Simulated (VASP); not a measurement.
# CsCdN3O6 (R3) in VASP: electric field gradients with PBE

Aim: the electric field gradients of CsCdN3O6 with PBE.

All numbers are computed with VASP 6.6.1; they aren't measurements. Logs are shortened: lines on timing, memory, paths and dates and some standing lists are left out, and cuts for length are marked.

## Step 1: The structure

The structure is trigonal, space group R3 (No. 146). The conventional cell has a = 7.731 Å, b = 7.731 Å, c = 9.417 Å, α = 90.00°, β = 90.00°, γ = 120.00°. Around Cs (site symmetry 3) lie 12 O at 3.13 to 3.29 Å. Cd (site symmetry 3) has 6 O at 2.46 to 2.69 Å and 3 N at 2.48 Å as nearest neighbours. N (site symmetry 1) has 2 O at 1.25 to 1.26 Å as nearest neighbours. Around O (site symmetry 1) lie 1 N at 1.26 Å. Around O (site symmetry 1) lie 1 N at 1.25 Å.

The cell comes from a database or a generator and needn't be the stable form of this composition.

## Step 2: Electric field gradients, PBE

File INCAR:

```
SYSTEM = CsCdN3O6
PREC     = Accurate       ! precision mode
ENCUT    = 520            ! plane-wave cutoff, eV
EDIFF    = 1E-8           ! SCF threshold, eV
ISMEAR   = 0              ! smearing method
SIGMA    = 0.01           ! smearing width, eV
LREAL    = Auto         
LASPH    = .TRUE.         ! aspherical terms in the spheres
NELM     = 100            ! most SCF steps
ALGO     = Fast           ! electronic algorithm
ISIF     = 2              ! what is computed and relaxed
LWAVE    = .FALSE.        ! write WAVECAR
LCHARG   = .FALSE.        ! write CHGCAR
GGA      = PE             ! functional
LEFG     = .TRUE.       
NBANDS   = 89             ! bands
```

File KPOINTS:

```
regular mesh
0
G
  3 3 3
  0 0 0
```

File POSCAR:

```
CsCdN3O6
1.0
   -3.8652500000     -2.2316031280      6.2780000000
    3.8652500000     -2.2316031280      6.2780000000
    0.0000000000      4.4632062560      6.2780000000
Cs Cd N O
2 2 6 12
Direct
    0.2778017035      0.2778017035      0.2778017035
    0.7778017035      0.7778017035      0.7778017035
    0.0099993986      0.0099993986      0.0099993986
    0.5099993986      0.5099993986      0.5099993986
    0.2517005349      0.2204472731      0.8195217380
    0.7517005349      0.7204472731      0.3195217380
    0.8195217380      0.2517005349      0.2204472731
    0.3195217380      0.7517005349      0.7204472731
    0.2204472731      0.8195217380      0.2517005349
    0.7204472731      0.3195217380      0.7517005349
    0.9100509896      0.6942911966      0.1562782604
    0.4100509896      0.1942911966      0.6562782604
    0.1562782604      0.9100509896      0.6942911966
    0.6562782604      0.4100509896      0.1942911966
    0.6942911966      0.1562782604      0.9100509896
    0.1942911966      0.6562782604      0.4100509896
    0.2049208885      0.3770775671      0.8633604497
    0.7049208885      0.8770775671      0.3633604497
    0.8633604497      0.2049208885      0.3770775671
    0.3633604497      0.7049208885      0.8770775671
    0.3770775671      0.8633604497      0.2049208885
    0.8770775671      0.3633604497      0.7049208885
```

Potentials or basis: VASP PAW PBE potentials, release 64 (Cs_sv, Cd, N, O).

Command:

```
$ cat potpaw_PBE.64/Cs_sv/POTCAR potpaw_PBE.64/Cd/POTCAR potpaw_PBE.64/N/POTCAR potpaw_PBE.64/O/POTCAR > POTCAR
$ mpirun -np 1 vasp_std > vasp.out
```

OUTCAR:

```text
SYSTEM = CsCdN3O6
   PREC = Accurate
   ENCUT = 520
   EDIFF = 1E-8
   ISMEAR = 0
   LREAL = Auto
   LASPH = .TRUE.
   NELM = 100
   ISIF = 2
   GGA = PE

 ion  position               nearest neighbor table
   1  0.278  0.278  0.278-
   2  0.778  0.778  0.778-
   3  0.010  0.010  0.010-  15 2.46  13 2.46  11 2.46   7 2.48   9 2.48   5 2.48  20 2.69  22 2.69
                            18 2.69
   4  0.510  0.510  0.510-  16 2.46  14 2.46  12 2.46   8 2.48  10 2.48   6 2.48  19 2.69  21 2.69
                            17 2.69
   5  0.252  0.220  0.820-  17 1.25  12 1.26   3 2.48
   6  0.752  0.720  0.320-  18 1.25  11 1.26   4 2.48
   7  0.820  0.252  0.220-  19 1.25  14 1.26   3 2.48
   8  0.320  0.752  0.720-  20 1.25  13 1.26   4 2.48
   9  0.220  0.820  0.252-  21 1.25  16 1.26   3 2.48
  10  0.720  0.320  0.752-  22 1.25  15 1.26   4 2.48
  11  0.910  0.694  0.156-   6 1.26   3 2.46
  12  0.410  0.194  0.656-   5 1.26   4 2.46
  13  0.156  0.910  0.694-   8 1.26   3 2.46
  14  0.656  0.410  0.194-   7 1.26   4 2.46
  15  0.694  0.156  0.910-  10 1.26   3 2.46
  16  0.194  0.656  0.410-   9 1.26   4 2.46
  17  0.205  0.377  0.863-   5 1.25   4 2.69
  18  0.705  0.877  0.363-   6 1.25   3 2.69
  19  0.863  0.205  0.377-   7 1.25   4 2.69
  20  0.363  0.705  0.877-   8 1.25   3 2.69
[... 9 lines left out ...]
 A1 = (  -3.8652500000,  -2.2316031280,   6.2780000000)
 A2 = (   3.8652500000,  -2.2316031280,   6.2780000000)
 A3 = (   0.0000000000,   4.4632062560,   6.2780000000)

Analysis of symmetry for initial positions (statically):
=====================================================================
 Subroutine PRICEL returns following result:

  LATTYP: Found a trigonal (rhomboedric) cell.
 ALAT       =     5.4565127218
 COS(alpha) =    -0.0035865427

  Lattice vectors:

 A1 = (   0.0000000000,  -4.4632062560,   3.1390000000)
 A2 = (   3.8652500000,   2.2316031280,   3.1390000000)
 A3 = (  -3.8652500000,   2.2316031280,   3.1390000000)

   2 primitive cells build up your supercell.

 Routine SETGRP: Setting up the symmetry group for a
 trigonal (rhombohedral) supercell.

 Subroutine GETGRP returns: Found  3 space group operations
 (whereof  3 operations were pure point group operations)
[... 706 lines left out ...]

------------------------ aborting loop because EDIFF is reached ----------------------------------------

  FORCE on cell =-STRESS in cart. coord.  units (eV):
  Direction    XX          YY          ZZ          XY          YZ          ZX
  --------------------------------------------------------------------------------------
  -------------------------------------------------------------------------------------
  Total        6.8266901      6.8266901      6.5739090     -0.0000002      0.0000000     -0.0000000
  in kB       33.6630655     33.6630655     32.4165772     -0.0000008      0.0000000     -0.0000000
  external PRESSURE =      33.2475694 kB  Pullay stress =       0.0000000 kB

 VOLUME and BASIS-vectors are now :
 -----------------------------------------------------------------------------
  energy-cutoff  :      520.00
  volume of cell :      324.91
      direct lattice vectors                 reciprocal lattice vectors
    -3.865250000 -2.231603128  6.278000000    -0.129357739 -0.074684725  0.053095466
     3.865250000 -2.231603128  6.278000000     0.129357739 -0.074684725  0.053095466
     0.000000000  4.463206256  6.278000000     0.000000000  0.149369451  0.053095466

 POSITION                                       TOTAL-FORCE (eV/Angst)
 -----------------------------------------------------------------------------------
      0.00000      0.00000      5.23212        -0.000000      0.000000      0.000853
      0.00000      0.00000     14.64912        -0.000000      0.000000      0.000853
      0.00000      0.00000      0.18833        -0.000000      0.000000      0.025972
      0.00000      0.00000      9.60533        -0.000000      0.000000      0.025972
     -0.12080      2.60405      8.10910        -0.062721      0.293957     -0.265540
     -0.12080     -1.85916     11.24810        -0.062721      0.293957     -0.265540
[... 14 lines left out ...]
      1.87960     -1.85356      9.07396        -0.136545     -0.294326      0.365676
     -1.98565      0.37804     12.21296        -0.136545     -0.294326      0.365676
 -----------------------------------------------------------------------------------
    total drift:                                0.000000     -0.000000      0.014019

  FREE ENERGIE OF THE ION-ELECTRON SYSTEM (eV)
  ---------------------------------------------------
  free  energy   TOTEN  =      -127.0627576872 eV

  energy  without entropy=     -127.0627576872  energy(sigma->0) =     -127.06275769

 Electric field gradients (V/A^2)
---------------------------------------------------------------------
 ion       V_xx      V_yy      V_zz      V_xy      V_xz      V_yz
---------------------------------------------------------------------
   1       1.350     1.350    -2.701    -0.000     0.000     0.000
   2       1.350     1.350    -2.701    -0.000     0.000     0.000
   3      13.124    13.124   -26.248    -0.000    -0.000     0.000
   4      13.124    13.124   -26.248    -0.000    -0.000     0.000
   5      50.063   -46.105    -3.958     2.162   -18.777    72.832
   6      50.063   -46.105    -3.958     2.162   -18.777    72.832
[... 14 lines left out ...]
  21     -33.402   -62.661    96.063   127.729    -2.594   -74.776
  22     -33.402   -62.661    96.063   127.729    -2.594   -74.776
---------------------------------------------------------------------

 Electric field gradients after diagonalization (V/A^2)
 (convention: |V_zz| > |V_xx| > |V_yy|)
----------------------------------------------------------------------
 ion       V_xx      V_yy      V_zz     asymmetry (V_yy - V_xx)/ V_zz
----------------------------------------------------------------------
   1       1.350     1.350    -2.701       0.000
   2       1.350     1.350    -2.701       0.000
   3      13.124    13.124   -26.248       0.000
   4      13.124    13.124   -26.248       0.000
   5      64.648    37.326  -101.973       0.268
   6      64.648    37.326  -101.973       0.268
[... 14 lines left out ...]
  21     145.984    41.308  -187.292       0.559
  22     145.984    41.308  -187.292       0.559
----------------------------------------------------------------------

           NMR quadrupolar parameters

 Cq : quadrupolar parameter    Cq=e*Q*V_zz/h
 eta: asymmetry parameters     (V_yy - V_xx)/ V_zz
 Q  : nuclear electric quadrupole moment in mb (millibarn)
----------------------------------------------------------------------
 ion       Cq(MHz)       eta       Q (mb)
----------------------------------------------------------------------
   1      -0.007       0.000       1.000
   2      -0.007       0.000       1.000
   3      -0.063       0.000       1.000
   4      -0.063       0.000       1.000
   5      -0.247       0.268       1.000
   6      -0.247       0.268       1.000
[... 14 lines left out ...]
  21      -0.453       0.559       1.000
  22      -0.453       0.559       1.000
----------------------------------------------------------------------
```

Wall time 10 min (1 thread of Intel Xeon Platinum 8259CL at 2.50GHz (Skylake/Cascade Lake), shared host); peak memory 0.55 GiB.

What came out:

```
Free energy            : -127.0628 eV
Pressure               : 3.3 GPa
Largest force          : 0.489 eV/Å
Band gap on the k mesh : 2.35 eV
```

Forces on the atoms (eV/Å):
```
Cs   0.000  0.000  0.001
Cs   0.000  0.000  0.001
Cd   0.000  0.000  0.026
Cd   0.000  0.000  0.026
N   -0.063  0.294 -0.266
N   -0.063  0.294 -0.266
N   -0.223 -0.201 -0.266
N   -0.223 -0.201 -0.266
N    0.286 -0.093 -0.266
N    0.286 -0.093 -0.266
O   -0.261 -0.306 -0.109
O   -0.261 -0.306 -0.109
O    0.396 -0.073 -0.109
O    0.396 -0.073 -0.109
O   -0.134  0.379 -0.109
O   -0.134  0.379 -0.109
O    0.323  0.029  0.366
O    0.323  0.029  0.366
O   -0.187  0.265  0.366
O   -0.187  0.265  0.366
O   -0.137 -0.294  0.366
O   -0.137 -0.294  0.366
```

Electric field gradients, principal values (V/Å²):
```
atom     Vxx      Vyy       Vzz
1 Cs   1.350    1.350    -2.701
2 Cs   1.350    1.350    -2.701
3 Cd  13.124   13.124   -26.248
4 Cd  13.124   13.124   -26.248
 5 N  37.326   64.648  -101.973
 6 N  37.326   64.648  -101.973
 7 N  37.326   64.648  -101.973
 8 N  37.326   64.648  -101.973
 9 N  37.326   64.648  -101.973
10 N  37.326   64.648  -101.973
11 O  20.786  151.117  -171.904
12 O  20.786  151.117  -171.904
13 O  20.786  151.117  -171.904
14 O  20.786  151.117  -171.904
15 O  20.786  151.117  -171.904
16 O  20.786  151.117  -171.904
17 O  41.308  145.984  -187.292
18 O  41.308  145.984  -187.292
19 O  41.308  145.984  -187.292
20 O  41.308  145.984  -187.292
21 O  41.308  145.984  -187.292
22 O  41.308  145.984  -187.292
```

Caveat: the standard files for N, O and F lose accuracy on very short bonds; spin-orbit coupling is left out, which moves the levels of the heavy elements; an odd mesh through Γ misses points on the zone boundary, where band edges often lie.
